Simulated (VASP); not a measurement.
# LuB2Rh3 (P6/mmm) in VASP: a series of runs

The runs below take LuB2Rh3 through single point, with PBEsol.

Everything below comes from runs of VASP 6.6.1. Logs are shortened: lines on timing, memory, paths and dates and some standing lists are left out, and cuts for length are marked.

**1. The cell of the first run**

The structure is hexagonal, space group P6/mmm (No. 191). The conventional cell has a = 5.451 Å, b = 5.451 Å, c = 3.146 Å, α = 90.00°, β = 90.00°, γ = 120.00°. Within 4.1 Å of Lu (site symmetry 6/mmm) lie 2 Lu at 3.15 Å and 12 Rh at 3.15 Å and 6 B at 3.15 Å. B (site symmetry -6m2) has 6 Rh at 2.23 Å within 2.9 Å. Within 2.9 Å of Rh (site symmetry mmm) lie 4 B at 2.23 Å and 4 Rh at 2.73 Å.

**2. Single point, PBEsol**

File INCAR:

```
SYSTEM = LuB2Rh3
ALGO = Normal
EDIFF = 1E-6
ENCUT = 520
GGA = PS
ISIF = 2
ISMEAR = -1
LASPH = .TRUE.
LCHARG = .FALSE.
LREAL = .FALSE.
LWAVE = .FALSE.
NBANDS = 47
NELM = 60
PREC = Accurate
SIGMA = 0.15
```

File KPOINTS:

```
k-points
0
G
  5 5 7
  0 0 0
```

File POSCAR:

```
LuB2Rh3
1.0
    5.4514231141      0.0000000000      0.0000000000
   -2.7257166011      4.7210741951      0.0000000000
    0.0000000000      0.0000000000      3.1462798300
Lu B Rh
1 2 3
Direct
    0.0000000000      0.0000000000      0.5000000000
    0.3333333333      0.6666666667      0.5000000000
    0.6666666667      0.3333333333      0.5000000000
    0.5000000000      0.5000000000      0.0000000000
    0.5000000000      0.0000000000      0.0000000000
    0.0000000000      0.5000000000      0.0000000000
```

Potentials or basis: VASP PAW PBE potentials, release 64 (Lu, B, Rh_pv).

Run with:

```bash
$ cat potpaw_PBE.64/Lu/POTCAR potpaw_PBE.64/B/POTCAR potpaw_PBE.64/Rh_pv/POTCAR > POTCAR
$ mpirun -np 1 vasp_std > vasp.out
```

OUTCAR:

```text
SYSTEM = LuB2Rh3
   EDIFF = 1E-6
   ENCUT = 520
   GGA = PS
   ISIF = 2
   ISMEAR = -1
   LASPH = .TRUE.
   LREAL = .FALSE.
   NELM = 60
   PREC = Accurate

 ion  position               nearest neighbor table
   1  0.000  0.000  0.500-   5 3.15   5 3.15   5 3.15   5 3.15   4 3.15   4 3.15   4 3.15   4 3.15
                             6 3.15   6 3.15   6 3.15   6 3.15
   2  0.333  0.667  0.500-   6 2.23   6 2.23   4 2.23   4 2.23   5 2.23   5 2.23
   3  0.667  0.333  0.500-   6 2.23   6 2.23   4 2.23   4 2.23   5 2.23   5 2.23
   4  0.500  0.500  0.000-   2 2.23   3 2.23   2 2.23   3 2.23   6 2.73   6 2.73   5 2.73   5 2.73
                             1 3.15   1 3.15   1 3.15   1 3.15
   5  0.500  0.000  0.000-   2 2.23   3 2.23   2 2.23   3 2.23   6 2.73   6 2.73   4 2.73   4 2.73
                             1 3.15   1 3.15   1 3.15   1 3.15
   6  0.000  0.500  0.000-   2 2.23   3 2.23   2 2.23   3 2.23   4 2.73   4 2.73   5 2.73   5 2.73
                             1 3.15   1 3.15   1 3.15   1 3.15

  LATTYP: Found a hexagonal cell.
 ALAT       =     5.4514231141
 C/A-ratio  =     0.5771483453

  Lattice vectors:

 A1 = (   5.4514231141,   0.0000000000,   0.0000000000)
 A2 = (  -2.7257166011,   4.7210741951,   0.0000000000)
 A3 = (   0.0000000000,   0.0000000000,   3.1462798300)

Analysis of symmetry for initial positions (statically):
=====================================================================
 Subroutine PRICEL returns:
 Original cell was already a primitive cell.

 Routine SETGRP: Setting up the symmetry group for a
 hexagonal supercell.

 Subroutine GETGRP returns: Found 24 space group operations
 (whereof 24 operations were pure point group operations)
 out of a pool of 24 trial point group operations.

The static configuration has the point symmetry D_6h.

Analysis of symmetry for dynamics (positions and initial velocities):
=====================================================================
 Subroutine PRICEL returns:
 Original cell was already a primitive cell.

 Routine SETGRP: Setting up the symmetry group for a
 hexagonal supercell.

 Subroutine GETGRP returns: Found 24 space group operations
 (whereof 24 operations were pure point group operations)
 out of a pool of 24 trial point group operations.

The dynamic configuration has the point symmetry D_6h.

 Subroutine INISYM returns: Found 24 space group operations
 (whereof 24 operations are pure point group operations),
 and found     1 'primitive' translations

----------------------------------------------------------------------------------------

                                     Primitive cell

  volume of cell :      80.9745

  direct lattice vectors                    reciprocal lattice vectors
     5.451423114  0.000000000  0.000000000     0.183438339  0.105908296  0.000000000
    -2.725716601  4.721074195  0.000000000     0.000000000  0.211816201  0.000000000
     0.000000000  0.000000000  3.146279830     0.000000000  0.000000000  0.317835683

  length of vectors
     5.451423114  5.451428487  3.146279830     0.211816410  0.211816201  0.317835683

  position of ions in fractional coordinates (direct lattice)
     0.000000000  0.000000000  0.500000000
     0.333333333  0.666666667  0.500000000
     0.666666667  0.333333333  0.500000000
     0.500000000  0.500000000  0.000000000
     0.500000000  0.000000000  0.000000000
     0.000000000  0.500000000  0.000000000

  ion indices of the primitive-cell ions
   primitive index   ion index
                 1           1
                 2           2
                 3           3
                 4           4
                 5           5
                 6           6

----------------------------------------------------------------------------------------

 KPOINTS: k-points

Automatic generation of k-mesh.
 Grid dimensions read from file:
 generate k-points for:    5    5    7

 Generating k-lattice:

  Cartesian coordinates                     Fractional coordinates (reciprocal lattice)
     0.036687668  0.021181659  0.000000000     0.200000000  0.000000000  0.000000000
     0.000000000  0.042363240  0.000000000     0.000000000  0.200000000  0.000000000
     0.000000000  0.000000000  0.045405098     0.000000000  0.000000000  0.142857143

  Length of vectors
     0.042363282  0.042363240  0.045405098

  Shift w.r.t. Gamma in fractional coordinates (k-lattice)
     0.000000000  0.000000000  0.000000000

 Subroutine IBZKPT returns following result:
 ===========================================

 Found     20 irreducible k-points:

 Following reciprocal coordinates:
            Coordinates               Weight
  0.000000  0.000000  0.000000      1.000000
  0.200000 -0.000000  0.000000      6.000000
  0.400000  0.000000  0.000000      6.000000
  0.200000  0.200000  0.000000      6.000000
  0.400000  0.200000  0.000000      6.000000
  0.000000  0.000000  0.142857      2.000000
[... 12 lines left out ...]
  0.200000  0.200000  0.428571     12.000000
  0.400000  0.200000  0.428571     12.000000
   k-points           NKPTS =     20   k-points in BZ     NKDIM =     20   number of bands    NBANDS=     47
   number of dos      NEDOS =    301   number of ions     NIONS =      6
   total plane-waves  NPLWV =  42336
   dimension x,y,z NGX =    42 NGY =   42 NGZ =   24
   dimension x,y,z NGXF=    84 NGYF=   84 NGZF=   48
   ions per type =               1   2   3
   NGX,Y,Z   is equivalent  to a cutoff of  12.81, 12.81, 12.68 a.u.
   NGXF,Y,Z  is equivalent  to a cutoff of  25.62, 25.62, 25.36 a.u.
 SYSTEM =  LuB2Rh3
   PREC   = accura    normal or accurate (medium, high low for compatibility)
   ISTART =      0    job   : 0-new  1-cont  2-samecut
   ICHARG =      2    charge: 1-file 2-atom 10-const
   ISPIN  =      1    spin polarized calculation?
   LNONCOLLINEAR =      F non collinear calculations
   LSORBIT =      F    spin-orbit coupling
   LASPH  =      T    aspherical Exc in radial PAW
   ENCUT  =  520.0 eV  38.22 Ry    6.18 a.u.  10.14 10.14  5.85*2*pi/ulx,y,z
   NELM   =     60;   NELMIN=  2; NELMDL= -5     # of ELM steps
   EDIFF  = 0.1E-05   stopping-criterion for ELM
   LREAL  =      F    real-space projection
   EDIFFG = 0.1E-04   stopping-criterion for IOM
   NSW    =      0    number of steps for IOM
   IBRION =     -1    ionic relax: 0-MD 1-quasi-New 2-CG
   NFREE  =      0    steps in history (QN), initial steepest desc. (CG)
   ISIF   =      2    stress and relaxation
   ISYM   =      2    0-nonsym 1-usesym 2-fastsym
   POTIM  = 0.5000    time-step for ionic-motion
   TEBEG  =    0.0;   TEEND  =   0.0 temperature during run
   PSTRESS=    0.0 pullay stress
   NELECT =      76.0000    total number of electrons
   NUPDOWN=      -1.0000    fix difference up-down
   EMIN   =  10.00;   EMAX   =-10.00  energy-range for DOS
   EFERMI =   0.00;   METHOD = LEGACY
   ISMEAR =    -1;   SIGMA  =   0.15  broadening in eV -4-tet -1-fermi 0-gaus
   EFERMI_NEDOS =   21; number of points for ismear=-14 and -15
   IALGO  =     38    algorithm
   IMIX   =      4    mixing-type and parameters
     AMIX     =   0.40;   BMIX     =  1.00
     AMIX_MAG =   1.60;   BMIX_MAG =  1.00
  volume/ion in A,a.u.               =      13.50        91.07
  Fermi-wavevector in a.u.,A,eV,Ry     =   1.602864  3.028974 34.955721  2.569173
  Thomas-Fermi vector in A             =   2.699617
   LORBIT       =      0    0 simple, 1 ext, 2 COOP (PROOUT), +10 PAW based schemes
   GGA     = PS    functional components
   LHFCALC =     F    Hartree Fock is set to
   AEXX    =    0.0000 exact exchange contribution
   IVDW    =     0    specifies the selected vdW correction
   LEPSILON=     F    determine dielectric tensor
   LRPA    =     F    only Hartree local field effects (RPA)
 non-spin polarized calculation
  energy-cutoff  :      520.00
  volume of cell :       80.97
 maximum number of plane-waves:      2196
 NGX is ok and might be reduce to    42
   NGX = 21   NGY = 21   NGZ = 11

 number of electron      75.9999971 magnetization

 Free energy of the ion-electron system (eV)
  ---------------------------------------------------
  ext. energy  EPLUGINS =         0.00000000
  ---------------------------------------------------
  free energy    TOTEN  =       -47.71439294 eV

  energy without entropy =      -47.53938250  energy(sigma->0) =      -47.62688772

 E-fermi :   8.0698     XC(G=0): -12.9802

 val. band max:        7.9735541724   @ k =   0.2000  -0.0000   0.2857
 cond. band min:       8.0841441364   @ k =   0.0000   0.0000   0.2857
 fundamental gap:      0.1105899639
 Fermi energy:         8.0697943059

 k-point     1 :       0.0000    0.0000    0.0000
  band No.  band energies     occupation
      1     -48.1624      2.00000
      2     -38.9820      2.00000
      3     -38.6161      2.00000
      4     -38.6161      2.00000
      5     -38.5520      2.00000
      6     -38.4950      2.00000
[... 39 lines left out ...]
     46      13.8294      0.00000
     47      13.8354      0.00000

 k-point     2 :       0.2000   -0.0000    0.0000
  band No.  band energies     occupation
      1     -48.1625      2.00000
      2     -38.9480      2.00000
      3     -38.6362      2.00000
      4     -38.6038      2.00000
      5     -38.5473      2.00000
      6     -38.4998      2.00000
[... 39 lines left out ...]
     46      13.5529      0.00000
     47      13.7054      0.00000

 k-point     3 :       0.4000    0.0000    0.0000
  band No.  band energies     occupation
      1     -48.1626      2.00000
      2     -38.8728      2.00000
      3     -38.6902      2.00000
      4     -38.5821      2.00000
      5     -38.5362      2.00000
      6     -38.5109      2.00000
[... 839 lines left out ...]
     46      13.4170      0.00000
     47      13.4265      0.00000

 k-point    20 :       0.4000    0.2000    0.4286
  band No.  band energies     occupation
      1     -48.1302      2.00000
      2     -38.8170      2.00000
      3     -38.7292      2.00000
      4     -38.6080      2.00000
      5     -38.5950      2.00000
      6     -38.5700      2.00000
[... 39 lines left out ...]
     46      13.1328      0.00000
     47      13.8107      0.00000

------------------------ aborting loop because EDIFF is reached ----------------------------------------

  FORCE on cell =-STRESS in cart. coord.  units (eV):
  Direction    XX          YY          ZZ          XY          YZ          ZX
  --------------------------------------------------------------------------------------
  -------------------------------------------------------------------------------------
  Total       -6.5395881     -6.5395972     -6.1280237      0.0000070     -0.0000000     -0.0000000
  in kB     -129.3936347   -129.3938152   -121.2503365      0.0001382     -0.0000000     -0.0000000
  external PRESSURE =    -126.6792621 kB  Pullay stress =       0.0000000 kB

 VOLUME and BASIS-vectors are now :
 -----------------------------------------------------------------------------
  energy-cutoff  :      520.00
  volume of cell :       80.97
      direct lattice vectors                 reciprocal lattice vectors
     5.451423114  0.000000000  0.000000000     0.183438339  0.105908296  0.000000000
    -2.725716601  4.721074195  0.000000000     0.000000000  0.211816201  0.000000000
     0.000000000  0.000000000  3.146279830     0.000000000  0.000000000  0.317835683

 POSITION                                       TOTAL-FORCE (eV/Angst)
 -----------------------------------------------------------------------------------
      0.00000      0.00000      1.57314        -0.000000      0.000000      0.000000
     -0.00000      3.14738      1.57314        -0.000000      0.000000     -0.000000
      2.72571      1.57369      1.57314         0.000000     -0.000000      0.000000
      1.36285      2.36054      0.00000        -0.000000      0.000000      0.000000
      2.72571      0.00000      0.00000        -0.000000      0.000000      0.000000
     -1.36286      2.36054      0.00000        -0.000000      0.000000      0.000000
 -----------------------------------------------------------------------------------
    total drift:                                0.000000      0.000000     -0.000000

  FREE ENERGIE OF THE ION-ELECTRON SYSTEM (eV)
  ---------------------------------------------------
  free  energy   TOTEN  =       -47.7143929381 eV

  energy  without entropy=      -47.5393825039  energy(sigma->0) =      -47.62688772
```

Run time: 64 s. Hardware: 1 thread of Intel Xeon Platinum 8488C (Sapphire Rapids), shared host; peak memory 0.24 GiB.

What came out:

- Free energy: -47.7144 eV
- Pressure: -12.7 GPa
- Band gap on the k mesh: zero (band 38 reaches 8.34 eV, above the bottom of band 39 at 7.78 eV)

Levels at points of the mesh, in eV from the Fermi level:
| k point | band 36 | band 37 | band 38 | band 39 | band 40 | band 41 |
| --- | --- | --- | --- | --- | --- | --- |
| (0.00, 0.00, 0.00) | -1.15 | -1.15 | -0.91 | 0.54 | 0.88 | 1.11 |

Caveat: the PAW data sets were made with another functional, which shifts forces and pressure a little; spin-orbit coupling is left out, which moves the levels of the heavy elements.

(Part 1 of 2 ends here.)
